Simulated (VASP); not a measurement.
Input of a VASP 6.6.1 run:

File INCAR:

```
SYSTEM = TiRh
PREC = Accurate
ENCUT = 520
EDIFF = 1E-7
ISMEAR = 0
SIGMA = 0.1
LREAL = .False.
LASPH = .True.
NELM = 100
ALGO = Fast
ISIF = 2
LWAVE = .False.
LCHARG = .False.
GGA = PS
NBANDS = 20
```

The input KPOINTS:

```
Automatic mesh
0
Gamma
  6 6 6
  0 0 0
```

Contents of POSCAR:

```
TiRh
1.0
    3.1152020000      0.0000000000      0.0000000000
    0.0000000000      3.1152020000      0.0000000000
    0.0000000000      0.0000000000      3.1152020000
Ti Rh
1 1
Direct
    0.5000000000      0.5000000000      0.5000000000
    0.0000000000      0.0000000000      0.0000000000
```

Potentials or basis: VASP PAW PBE potentials, release 64 (Ti_sv, Rh_pv).

Run with:

```sh
$ cat potpaw_PBE.64/Ti_sv/POTCAR potpaw_PBE.64/Rh_pv/POTCAR > POTCAR
$ mpirun -np 1 vasp_std > vasp.out
```

Question: What does it give for the band gap on the k mesh?

Answer: None (metal or under the smearing width).

Question: Estimate the pressure.

Answer: -7.8 GPa.

Caveat: the PAW data sets were made with another functional, which shifts forces and pressure a little.

The PBEsol single point behind this (2 atoms in its input) took 16 s of wall time on one MPI rank of Intel Xeon Platinum 8488C (Sapphire Rapids). The host was shared, so the time is rough.
